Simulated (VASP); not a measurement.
# CsLuS2 (P-1) in VASP: single point with PBEsol

Aim: the single point of CsLuS2 with PBEsol.

Program: VASP 6.6.1. These are calculated values, not measurements. Logs are shortened: lines on timing, memory, paths and dates and some standing lists are left out, and cuts for length are marked.

## Step 1: The cell of the first run

The typed cell holds 4 atoms: a = 8.246 Å, b = 8.225 Å, c = 8.219 Å, α = 27.75°, β = 27.83°, γ = 27.76°.

## Step 2: Single point, PBEsol (equal xy, yz and zx engineering shears of +0.5 %)

Input file INCAR:

```
PREC = Accurate ; ENCUT = 520
EDIFF = 1E-6 ; ISMEAR = 0
SIGMA = 0.01 ; LREAL = F
LASPH = T ; NELM = 100
ALGO = Normal ; ISIF = 2
LWAVE = F ; LCHARG = T
GGA = PS ; LELF = T
LVHAR = T ; NBANDS = 31
```

Input file KPOINTS:

```
Automatic mesh
0
Gamma
  6 6 6
```

Input file POSCAR:

```
CsLuS2
1.0
    1.9981770768      1.1652958902      7.9152574268
   -1.9529367999      1.1554181055      7.9053796421
    0.0140657260     -2.2614079926      7.9017641220
Cs Lu S
1 1 2
Direct
    0.0000000000      0.0000000000      0.0000000000
    0.5000000000      0.5000000000      0.5000000000
    0.7753284074      0.7721054262      0.7715819250
    0.2246715926      0.2278945738      0.2284180750
```

Potentials or basis: VASP PAW PBE potentials, release 64 (Cs_sv, Lu, S).

Command:

```
$ cat potpaw_PBE.64/Cs_sv/POTCAR potpaw_PBE.64/Lu/POTCAR potpaw_PBE.64/S/POTCAR > POTCAR
$ mpirun -np 1 vasp_std > vasp.out
```

OUTCAR:

```text
PREC = Accurate
   ENCUT = 520
   EDIFF = 1E-6
   ISMEAR = 0
   LREAL = F
   LASPH = T
   NELM = 100
   ISIF = 2
   GGA = PS

 ion  position               nearest neighbor table
   1  0.000  0.000  0.000-
   2  0.500  0.500  0.500-   4 2.69   3 2.69   4 2.69   3 2.69   4 2.70   3 2.70
   3  0.775  0.772  0.772-   2 2.69   2 2.69   2 2.70
   4  0.225  0.228  0.228-   2 2.69   2 2.69   2 2.70

  LATTYP: Found a triclinic cell.
 ALAT       =     3.9425642155
 B/A-ratio  =     1.0021748170
 C/A-ratio  =     2.0846850852
 COS(alpha) =     0.0034269891
 COS(beta)  =     0.2384257215
 COS(gamma) =     0.4967424941

  Lattice vectors:

 A1 = (   1.9670025259,  -3.4168260981,  -0.0036155201)
 A2 = (   3.9511138767,   0.0098777847,   0.0098777847)
 A3 = (   0.0140657260,  -2.2614079926,   7.9017641220)

Analysis of symmetry for initial positions (statically):
=====================================================================
 Subroutine PRICEL returns:
 Original cell was already a primitive cell.

 Routine SETGRP: Setting up the symmetry group for a
 triclinic supercell.

 Subroutine GETGRP returns: Found  2 space group operations
 (whereof  2 operations were pure point group operations)
 out of a pool of  2 trial point group operations.

The static configuration has the point symmetry S_2 .

Analysis of symmetry for dynamics (positions and initial velocities):
=====================================================================
 Subroutine PRICEL returns:
 Original cell was already a primitive cell.

 Routine SETGRP: Setting up the symmetry group for a
 triclinic supercell.

 Subroutine GETGRP returns: Found  2 space group operations
 (whereof  2 operations were pure point group operations)
 out of a pool of  2 trial point group operations.

The dynamic configuration has the point symmetry S_2 .

 Subroutine INISYM returns: Found  2 space group operations
 (whereof  2 operations are pure point group operations),
 and found     1 'primitive' translations

----------------------------------------------------------------------------------------

                                     Primitive cell

  volume of cell :     106.9052

  direct lattice vectors                    reciprocal lattice vectors
     1.998177077  1.165295890  7.915257427     0.252626816  0.145388954  0.041159209
    -1.952936800  1.155418105  7.905379642    -0.253565868  0.146651280  0.042421535
     0.014065726 -2.261407993  7.901764122     0.000623680 -0.292355606  0.042883579

  length of vectors
     8.246328048  8.224596065  8.219004818     0.294367689  0.295976070  0.295484671

  position of ions in fractional coordinates (direct lattice)
     0.000000000  0.000000000  0.000000000
     0.500000000  0.500000000  0.500000000
     0.775328407  0.772105426  0.771581925
     0.224671593  0.227894574  0.228418075

  ion indices of the primitive-cell ions
   primitive index   ion index
                 1           1
                 2           2
                 3           3
                 4           4

----------------------------------------------------------------------------------------

 KPOINTS: Automatic mesh

Automatic generation of k-mesh.
 Grid dimensions read from file:
 generate k-points for:    6    6    6

 Generating k-lattice:

  Cartesian coordinates                     Fractional coordinates (reciprocal lattice)
     0.042104469  0.024231492  0.006859868     0.166666667  0.000000000  0.000000000
    -0.042260978  0.024441880  0.007070256     0.000000000  0.166666667  0.000000000
     0.000103947 -0.048725934  0.007147263     0.000000000 -0.000000000  0.166666667

  Length of vectors
     0.049061282  0.049329345  0.049247445

  Shift w.r.t. Gamma in fractional coordinates (k-lattice)
     0.000000000  0.000000000  0.000000000

 Subroutine IBZKPT returns following result:
 ===========================================

 Found    112 irreducible k-points:

 Following reciprocal coordinates:
            Coordinates               Weight
  0.000000  0.000000  0.000000      1.000000
  0.166667  0.000000 -0.000000      2.000000
  0.333333  0.000000 -0.000000      2.000000
  0.500000 -0.000000  0.000000      1.000000
  0.000000  0.166667 -0.000000      2.000000
  0.166667  0.166667 -0.000000      2.000000
[... 16 lines left out ...]
  0.333333  0.000000  0.166667      2.000000
  0.500000 -0.000000  0.166667      2.000000
 [... further k-points ...]
   k-points           NKPTS =    112   k-points in BZ     NKDIM =    112   number of bands    NBANDS=     31
   number of dos      NEDOS =    301   number of ions     NIONS =      4
   total plane-waves  NPLWV = 262144
   dimension x,y,z NGX =    64 NGY =   64 NGZ =   64
   dimension x,y,z NGXF=   128 NGYF=  128 NGZF=  128
   ions per type =               1   1   2
   NGX,Y,Z   is equivalent  to a cutoff of  12.90, 12.94, 12.95 a.u.
   NGXF,Y,Z  is equivalent  to a cutoff of  25.80, 25.87, 25.89 a.u.
 SYSTEM =  unknown system
   PREC   = accura    normal or accurate (medium, high low for compatibility)
   ISTART =      0    job   : 0-new  1-cont  2-samecut
   ICHARG =      2    charge: 1-file 2-atom 10-const
   ISPIN  =      1    spin polarized calculation?
   LNONCOLLINEAR =      F non collinear calculations
   LSORBIT =      F    spin-orbit coupling
   LASPH  =      T    aspherical Exc in radial PAW
   ENCUT  =  520.0 eV  38.22 Ry    6.18 a.u.  15.33 15.29 15.28*2*pi/ulx,y,z
   NELM   =    100;   NELMIN=  2; NELMDL= -5     # of ELM steps
   EDIFF  = 0.1E-05   stopping-criterion for ELM
   LREAL  =      F    real-space projection
   EDIFFG = 0.1E-04   stopping-criterion for IOM
   NSW    =      0    number of steps for IOM
   IBRION =     -1    ionic relax: 0-MD 1-quasi-New 2-CG
   NFREE  =      0    steps in history (QN), initial steepest desc. (CG)
   ISIF   =      2    stress and relaxation
   ISYM   =      2    0-nonsym 1-usesym 2-fastsym
   POTIM  = 0.5000    time-step for ionic-motion
   TEBEG  =    0.0;   TEEND  =   0.0 temperature during run
   PSTRESS=    0.0 pullay stress
   NELECT =      46.0000    total number of electrons
   NUPDOWN=      -1.0000    fix difference up-down
   EMIN   =  10.00;   EMAX   =-10.00  energy-range for DOS
   EFERMI =   0.00;   METHOD = LEGACY
   ISMEAR =     0;   SIGMA  =   0.01  broadening in eV -4-tet -1-fermi 0-gaus
   EFERMI_NEDOS =   21; number of points for ismear=-14 and -15
   IALGO  =     38    algorithm
   IMIX   =      4    mixing-type and parameters
     AMIX     =   0.40;   BMIX     =  1.00
     AMIX_MAG =   1.60;   BMIX_MAG =  1.00
  volume/ion in A,a.u.               =      26.73       180.36
  Fermi-wavevector in a.u.,A,eV,Ry     =   1.235932  2.335572 20.783266  1.527527
  Thomas-Fermi vector in A             =   2.370561
   LORBIT       =      0    0 simple, 1 ext, 2 COOP (PROOUT), +10 PAW based schemes
   GGA     = PS    functional components
   LHFCALC =     F    Hartree Fock is set to
   AEXX    =    0.0000 exact exchange contribution
   IVDW    =     0    specifies the selected vdW correction
   LEPSILON=     F    determine dielectric tensor
   LRPA    =     F    only Hartree local field effects (RPA)
 non-spin polarized calculation
 Gauss-broadening in eV      SIGMA  =   0.01
  energy-cutoff  :      520.00
  volume of cell :      106.91
 maximum number of plane-waves:      2909
 NGX is ok and might be reduce to    64
   NGX = 31   NGY = 31   NGZ = 31

 number of electron      45.9999996 magnetization

 Free energy of the ion-electron system (eV)
  ---------------------------------------------------
  ext. energy  EPLUGINS =         0.00000000
  ---------------------------------------------------
  free energy    TOTEN  =       -21.98684128 eV

  energy without entropy =      -21.98684128  energy(sigma->0) =      -21.98684128

 E-fermi :   2.5120     XC(G=0):  -9.7399

 val. band max:        2.4441906912   @ k =   0.0000   0.0000   0.0000
 cond. band min:       4.2509054468   @ k =   0.5000   0.0000   0.5000
 fundamental gap:      1.8067147556
 Fermi energy:         2.5119517782

 k-point     1 :       0.0000    0.0000    0.0000
  band No.  band energies     occupation
      1     -52.4846      2.00000
      2     -23.2299      2.00000
      3     -23.1124      2.00000
      4     -23.1108      2.00000
      5     -18.8355      2.00000
      6      -9.3533      2.00000
[... 23 lines left out ...]
     30       7.8541      0.00000
     31       8.2586      0.00000

 k-point     2 :       0.1667    0.0000   -0.0000
  band No.  band energies     occupation
      1     -52.4838      2.00000
      2     -23.2229      2.00000
      3     -23.1464      2.00000
      4     -23.1180      2.00000
      5     -18.7791      2.00000
      6      -9.1719      2.00000
[... 23 lines left out ...]
     30       8.1246      0.00000
     31       8.9712      0.00000

 k-point     3 :       0.3333    0.0000   -0.0000
  band No.  band energies     occupation
      1     -52.4823      2.00000
      2     -23.2149      2.00000
      3     -23.2073      2.00000
      4     -23.1325      2.00000
      5     -18.6622      2.00000
      6      -8.8148      2.00000
[... 23 lines left out ...]
     30       8.9409      0.00000
     31       9.1882      0.00000

 k-point     4 :       0.5000   -0.0000    0.0000
  band No.  band energies     occupation
      1     -52.4815      2.00000
      2     -23.2466      2.00000
      3     -23.2014      2.00000
      4     -23.1397      2.00000
      5     -18.6016      2.00000
      6      -8.7468      2.00000
[... 635 lines left out ...]
     30       8.3747      0.00000
     31       8.7838      0.00000

 k-point    23 :       0.3333    0.0000    0.1667
  band No.  band energies     occupation
      1     -52.4826      2.00000
      2     -23.2124      2.00000
      3     -23.1903      2.00000
      4     -23.1362      2.00000
      5     -18.6904      2.00000
      6      -8.9044      2.00000
[... 23 lines left out ...]
     30       8.4366      0.00000
     31       9.2638      0.00000

 k-point    24 :       0.5000   -0.0000    0.1667
  band No.  band energies     occupation
      1     -52.4815      2.00000
      2     -23.2291      2.00000
      3     -23.2017      2.00000
      4     -23.1580      2.00000
      5     -18.6006      2.00000
      6      -8.6467      2.00000
[... 23 lines left out ...]
     30       9.1476      0.00000
     31       9.1899      0.00000

 [... further k-points ...]

------------------------ aborting loop because EDIFF is reached ----------------------------------------

  FORCE on cell =-STRESS in cart. coord.  units (eV):
  Direction    XX          YY          ZZ          XY          YZ          ZX
  --------------------------------------------------------------------------------------
  -------------------------------------------------------------------------------------
  Total        0.1314843      0.2040561      0.1393930     -0.1445753     -0.0976238     -0.1324689
  in kB        1.9705407      3.0581670      2.0890681     -2.1667341     -1.4630778     -1.9852966
  external PRESSURE =       2.3725919 kB  Pullay stress =       0.0000000 kB

 VOLUME and BASIS-vectors are now :
 -----------------------------------------------------------------------------
  energy-cutoff  :      520.00
  volume of cell :      106.91
      direct lattice vectors                 reciprocal lattice vectors
     1.998177077  1.165295890  7.915257427     0.252626816  0.145388954  0.041159209
    -1.952936800  1.155418105  7.905379642    -0.253565868  0.146651280  0.042421535
     0.014065726 -2.261407993  7.901764122     0.000623680 -0.292355606  0.042883579

 POSITION                                       TOTAL-FORCE (eV/Angst)
 -----------------------------------------------------------------------------------
      0.00000      0.00000      0.00000        -0.000000      0.000000     -0.000000
      0.02965      0.02965     11.86120        -0.000000     -0.000000     -0.000000
      0.05222      0.05073     18.33757         0.000098     -0.000076     -0.017778
      0.00708      0.00858      5.38483        -0.000098      0.000076      0.017778
 -----------------------------------------------------------------------------------
    total drift:                                0.000000      0.000000      0.000000

  FREE ENERGIE OF THE ION-ELECTRON SYSTEM (eV)
  ---------------------------------------------------
  free  energy   TOTEN  =       -21.9868412819 eV

  energy  without entropy=      -21.9868412819  energy(sigma->0) =      -21.98684128
```

It took 32 min on 1 thread of Oxide Virtual Turin-like, shared host; peak memory 0.81 GiB.

Results:

| Property | Result |
| --- | --- |
| Free energy | -21.9868 eV |
| Pressure | 0.2 GPa |
| Largest force | 0.018 eV/Å |
| Band gap on the k mesh | 1.81 eV (least direct gap 2.54 eV) |

Forces on the atoms (eV/Å):
```
Cs   0.000  0.000  0.000
Lu   0.000  0.000  0.000
S    0.000  0.000 -0.018
S    0.000  0.000  0.018
```

Caveat: the cell differs from its parent crystal (equal xy, yz and zx engineering shears of +0.5 %); the PAW data sets were made with another functional, which shifts forces and pressure a little; spin-orbit coupling is left out, which moves the levels of the heavy elements. A k mesh can miss the band edges.
